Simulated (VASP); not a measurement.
# Si (Imma) in VASP: single point with PBEsol

Aim: the single point of Si with PBEsol.

Everything below comes from runs of VASP 6.6.1. Logs are shortened: lines on timing, memory, paths and dates and some standing lists are left out, and cuts for length are marked.

### 1 Starting point

It takes space group Imma (No. 74, orthorhombic). The conventional cell has a = 4.502 Å, b = 4.737 Å, c = 2.550 Å, α = 90.00°, β = 90.00°, γ = 90.00°. Around Si (site symmetry mm2) lie 8 Si at 2.39 to 2.74 Å.

This isn't the form of Si at room conditions, which is diamond.

### 2 Single point, PBEsol

Input file INCAR:

```
PREC = Accurate ; ENCUT = 520
EDIFF = 1E-6 ; ISMEAR = 1
SIGMA = 0.15 ; LREAL = F
LASPH = T ; NELM = 60
ALGO = Normal ; ISIF = 2
LWAVE = F ; LCHARG = F
GGA = PS ; NBANDS = 11
```

Input file KPOINTS:

```
Automatic mesh
0
Gamma
  15 15 15
```

Input file POSCAR:

```
Si
1.0
    3.5074800501     -0.0000000195     -0.0000000566
   -2.5805327625      2.3755561377     -0.0000000511
   -0.3087211625     -1.2481626740      3.2633108165
Si
2
Direct
    0.8070000000      0.0570000000      0.7500000000
    0.1930000000      0.9430000000      0.2500000000
```

Potentials or basis: VASP PAW PBE potentials, release 64 (Si).

Launch:

```bash
cat potpaw_PBE.64/Si/POTCAR > POTCAR
mpirun -np 1 vasp_std > vasp.out
```

OUTCAR:

```text
PREC = Accurate
   ENCUT = 520
   EDIFF = 1E-6
   ISMEAR = 1
   LREAL = F
   LASPH = T
   NELM = 60
   ISIF = 2
   GGA = PS

 ion  position               nearest neighbor table
   1  0.807  0.057  0.750-   2 2.39   2 2.39   2 2.46   2 2.46   2 2.74   2 2.74
   2  0.193  0.943  0.250-   1 2.39   1 2.39   1 2.46   1 2.46   1 2.74   1 2.74

  LATTYP: Found a body centered orthorhombic cell.
 ALAT       =     2.5499996362
 B/A-ratio  =     1.7654903354
 C/A-ratio  =     1.8576471850

  Lattice vectors:

 A1 = (  -2.5805327625,   2.3755561377,  -0.0000000511)
 A2 = (  -0.6182261251,  -1.1273934442,  -3.2633107088)
 A3 = (  -0.3087211625,  -1.2481626740,   3.2633108165)

Analysis of symmetry for initial positions (statically):
=====================================================================
 Subroutine PRICEL returns:
 Original cell was already a primitive cell.

 Routine SETGRP: Setting up the symmetry group for a
 body centered orthorhombic supercell.

 Subroutine GETGRP returns: Found  8 space group operations
 (whereof  4 operations were pure point group operations)
 out of a pool of  8 trial point group operations.

The static configuration has the point symmetry C_2h.
 The point group associated with its full space group is D_2h.

Analysis of symmetry for dynamics (positions and initial velocities):
=====================================================================
 Subroutine PRICEL returns:
 Original cell was already a primitive cell.

 Routine SETGRP: Setting up the symmetry group for a
 body centered orthorhombic supercell.

 Subroutine GETGRP returns: Found  8 space group operations
 (whereof  4 operations were pure point group operations)
 out of a pool of  8 trial point group operations.

The dynamic configuration has the point symmetry C_2h.
 The point group associated with its full space group is D_2h.

 Subroutine INISYM returns: Found  8 space group operations
 (whereof  4 operations are pure point group operations),
 and found     1 'primitive' translations

----------------------------------------------------------------------------------------

                                     Primitive cell

  volume of cell :      27.1906

  direct lattice vectors                    reciprocal lattice vectors
     3.507480050 -0.000000019 -0.000000057     0.285104976  0.309705473  0.145429221
    -2.580532762  2.375556138 -0.000000051     0.000000005  0.420954068  0.161008003
    -0.308721162 -1.248162674  3.263310817     0.000000005  0.000000012  0.306437257

  length of vectors
     3.507480050  3.507480050  3.507480050     0.445367248  0.450694913  0.306437257

  position of ions in fractional coordinates (direct lattice)
     0.807000000  0.057000000  0.750000000
     0.193000000  0.943000000  0.250000000

  ion indices of the primitive-cell ions
   primitive index   ion index
                 1           1
                 2           2

----------------------------------------------------------------------------------------

 KPOINTS: Automatic mesh

Automatic generation of k-mesh.
 Grid dimensions read from file:
 generate k-points for:   15   15   15

 Generating k-lattice:

  Cartesian coordinates                     Fractional coordinates (reciprocal lattice)
     0.019006998  0.020647032  0.009695281     0.066666667 -0.000000000  0.000000000
     0.000000000  0.028063605  0.010733867     0.000000000  0.066666667 -0.000000000
     0.000000000  0.000000001  0.020429150     0.000000000  0.000000000  0.066666667

  Length of vectors
     0.029691150  0.030046328  0.020429150

  Shift w.r.t. Gamma in fractional coordinates (k-lattice)
     0.000000000  0.000000000  0.000000000

 Subroutine IBZKPT returns following result:
 ===========================================

 Found    512 irreducible k-points:

 Following reciprocal coordinates:
            Coordinates               Weight
  0.000000  0.000000  0.000000      1.000000
  0.066667  0.000000  0.000000      4.000000
  0.133333  0.000000  0.000000      4.000000
  0.200000  0.000000 -0.000000      4.000000
  0.266667  0.000000  0.000000      4.000000
  0.333333  0.000000  0.000000      4.000000
[... 16 lines left out ...]
 -0.066667  0.066667  0.000000      4.000000
 -0.000000  0.133333  0.000000      4.000000
 [... further k-points ...]
   k-points           NKPTS =    512   k-points in BZ     NKDIM =    512   number of bands    NBANDS=     11
   number of dos      NEDOS =    301   number of ions     NIONS =      2
   total plane-waves  NPLWV =  21952
   dimension x,y,z NGX =    28 NGY =   28 NGZ =   28
   dimension x,y,z NGXF=    56 NGYF=   56 NGZF=   56
   ions per type =               2
   NGX,Y,Z   is equivalent  to a cutoff of  13.27, 13.27, 13.27 a.u.
   NGXF,Y,Z  is equivalent  to a cutoff of  26.54, 26.54, 26.54 a.u.
 SYSTEM =  unknown system
   PREC   = accura    normal or accurate (medium, high low for compatibility)
   ISTART =      0    job   : 0-new  1-cont  2-samecut
   ICHARG =      2    charge: 1-file 2-atom 10-const
   ISPIN  =      1    spin polarized calculation?
   LNONCOLLINEAR =      F non collinear calculations
   LSORBIT =      F    spin-orbit coupling
   LASPH  =      T    aspherical Exc in radial PAW
   ENCUT  =  520.0 eV  38.22 Ry    6.18 a.u.   6.52  6.52  6.52*2*pi/ulx,y,z
   NELM   =     60;   NELMIN=  2; NELMDL= -5     # of ELM steps
   EDIFF  = 0.1E-05   stopping-criterion for ELM
   LREAL  =      F    real-space projection
   EDIFFG = 0.1E-04   stopping-criterion for IOM
   NSW    =      0    number of steps for IOM
   IBRION =     -1    ionic relax: 0-MD 1-quasi-New 2-CG
   NFREE  =      0    steps in history (QN), initial steepest desc. (CG)
   ISIF   =      2    stress and relaxation
   ISYM   =      2    0-nonsym 1-usesym 2-fastsym
   POTIM  = 0.5000    time-step for ionic-motion
   TEBEG  =    0.0;   TEEND  =   0.0 temperature during run
   PSTRESS=    0.0 pullay stress
   NELECT =       8.0000    total number of electrons
   NUPDOWN=      -1.0000    fix difference up-down
   EMIN   =  10.00;   EMAX   =-10.00  energy-range for DOS
   EFERMI =   0.00;   METHOD = LEGACY
   ISMEAR =     1;   SIGMA  =   0.15  broadening in eV -4-tet -1-fermi 0-gaus
   EFERMI_NEDOS =   21; number of points for ismear=-14 and -15
   IALGO  =     38    algorithm
   IMIX   =      4    mixing-type and parameters
     AMIX     =   0.40;   BMIX     =  1.00
     AMIX_MAG =   1.60;   BMIX_MAG =  1.00
  volume/ion in A,a.u.               =      13.60        91.75
  Fermi-wavevector in a.u.,A,eV,Ry     =   1.088843  2.057615 16.130776  1.185579
  Thomas-Fermi vector in A             =   2.225033
   LORBIT       =      0    0 simple, 1 ext, 2 COOP (PROOUT), +10 PAW based schemes
   GGA     = PS    functional components
   LHFCALC =     F    Hartree Fock is set to
   AEXX    =    0.0000 exact exchange contribution
   IVDW    =     0    specifies the selected vdW correction
   LEPSILON=     F    determine dielectric tensor
   LRPA    =     F    only Hartree local field effects (RPA)
 non-spin polarized calculation
 Methfessel and Paxton  Order N= 1 SIGMA  =   0.15
  energy-cutoff  :      520.00
  volume of cell :       27.19
 maximum number of plane-waves:       761
 NGX is ok and might be reduce to    28
   NGX = 13   NGY = 13   NGZ = 13

 number of electron       8.0000000 magnetization

 Free energy of the ion-electron system (eV)
  ---------------------------------------------------
  ext. energy  EPLUGINS =         0.00000000
  ---------------------------------------------------
  free energy    TOTEN  =       -11.01203755 eV

  energy without entropy =      -11.01236084  energy(sigma->0) =      -11.01214531

 E-fermi :  10.6370     XC(G=0): -11.4366

 val. band max:       10.6349551126   @ k =   0.1333   0.4667   0.0000
 cond. band min:      10.6397849612   @ k =  -0.2667   0.3333   0.2000
 fundamental gap:      0.0048298485
 Fermi energy:        10.6369607126

 k-point     1 :       0.0000    0.0000    0.0000
  band No.  band energies     occupation
      1      -4.1716      2.00000
      2       7.6713      2.00000
      3       8.1616      2.00000
      4       8.9956      2.00000
      5      11.6699     -0.00000
      6      18.4368      0.00000
      7      19.7697      0.00000
      8      20.6592      0.00000
      9      21.2505      0.00000
     10      21.4004      0.00000
     11      22.6697      0.00000

 k-point     2 :       0.0667    0.0000    0.0000
  band No.  band energies     occupation
      1      -4.0441      2.00000
      2       7.6218      2.00000
      3       7.8002      2.00000
      4       9.5584      2.00000
      5      11.9619     -0.00000
      6      17.5491      0.00000
      7      19.0249      0.00000
      8      20.0623      0.00000
      9      20.5969      0.00000
     10      21.2180      0.00000
     11      22.6616      0.00000

 k-point     3 :       0.1333    0.0000    0.0000
  band No.  band energies     occupation
      1      -3.6623      2.00000
      2       7.3976      2.00000
      3       7.5392      2.00000
      4      10.5183      1.97562
      5      12.7689     -0.00000
      6      16.1611      0.00000
      7      16.6119      0.00000
      8      18.8997      0.00000
      9      19.0033      0.00000
     10      20.3777      0.00000
     11      22.6442      0.00000

 k-point     4 :       0.2000    0.0000   -0.0000
  band No.  band energies     occupation
      1      -3.0278      2.00000
      2       7.1915      2.00000
      3       7.5356      2.00000
      4      11.2654     -0.00000
      5      13.9604      0.00000
      6      14.4642      0.00000
      7      14.7532      0.00000
      8      16.9693      0.00000
      9      17.7863      0.00000
     10      19.0749      0.00000
     11      23.7275      0.00000
[... 239 lines left out ...]
 k-point    22 :      -0.1333    0.0667   -0.0000
  band No.  band energies     occupation
      1      -3.9271      2.00000
      2       6.4329      2.00000
      3       7.8969      2.00000
      4      10.2236      2.00069
      5      12.7744     -0.00000
      6      16.4496      0.00000
      7      18.6806      0.00000
      8      19.9682      0.00000
      9      20.5505      0.00000
     10      21.7024      0.00000
     11      23.0838      0.00000

 k-point    23 :      -0.0667    0.0667    0.0000
  band No.  band energies     occupation
      1      -4.1114      2.00000
      2       6.9247      2.00000
      3       8.0188      2.00000
      4       9.6270      2.00000
      5      12.1323     -0.00000
      6      17.6273      0.00000
      7      20.0291      0.00000
      8      20.7184      0.00000
      9      21.1467      0.00000
     10      21.2252      0.00000
     11      22.8231      0.00000

 k-point    24 :      -0.0000    0.1333    0.0000
  band No.  band energies     occupation
      1      -3.6492      2.00000
      2       6.9060      2.00000
      3       7.8354      2.00000
      4      10.6424      0.93906
      5      12.9132     -0.00000
      6      16.2079      0.00000
      7      17.1514      0.00000
      8      19.2317      0.00000
      9      19.3763      0.00000
     10      19.6725      0.00000
     11      20.8758      0.00000

 [... further k-points ...]
[... 5 lines left out ...]
  --------------------------------------------------------------------------------------
  -------------------------------------------------------------------------------------
  Total        2.2642170      2.1888700      2.2391195     -0.0346810     -0.1379294      0.3534817
  in kB      133.4165438    128.9768038    131.9377012     -2.0435402     -8.1273386     20.8285300
  external PRESSURE =     131.4436829 kB  Pullay stress =       0.0000000 kB

 VOLUME and BASIS-vectors are now :
 -----------------------------------------------------------------------------
  energy-cutoff  :      520.00
  volume of cell :       27.19
      direct lattice vectors                 reciprocal lattice vectors
     3.507480050 -0.000000019 -0.000000057     0.285104976  0.309705473  0.145429221
    -2.580532762  2.375556138 -0.000000051     0.000000005  0.420954068  0.161008003
    -0.308721162 -1.248162674  3.263310817     0.000000005  0.000000012  0.306437257

 POSITION                                       TOTAL-FORCE (eV/Angst)
 -----------------------------------------------------------------------------------
      2.45191     -0.80072      2.44748        -0.001870     -0.004791      0.000000
     -1.83368      1.92811      0.81583         0.001870      0.004791     -0.000000
 -----------------------------------------------------------------------------------
    total drift:                               -0.000000      0.000000     -0.000000

  FREE ENERGIE OF THE ION-ELECTRON SYSTEM (eV)
  ---------------------------------------------------
  free  energy   TOTEN  =       -11.0120375488 eV

  energy  without entropy=      -11.0123608358  energy(sigma->0) =      -11.01214531
```

It took 2.9 min on 1 thread of AMD EPYC 7R13, shared host; peak memory 0.21 GiB.

Results:

| Property | Result |
| --- | --- |
| Free energy | -11.0120 eV |
| Pressure | 13.1 GPa |
| Largest force | 0.005 eV/Å |
| Band gap on the k mesh | none (metal or under the smearing width) |

Forces in eV/Å, atoms in the order of the input:
```
Si  -0.002 -0.005  0.000
Si   0.002  0.005  0.000
```

Caveat: the PAW data sets were made with another functional, which shifts forces and pressure a little.
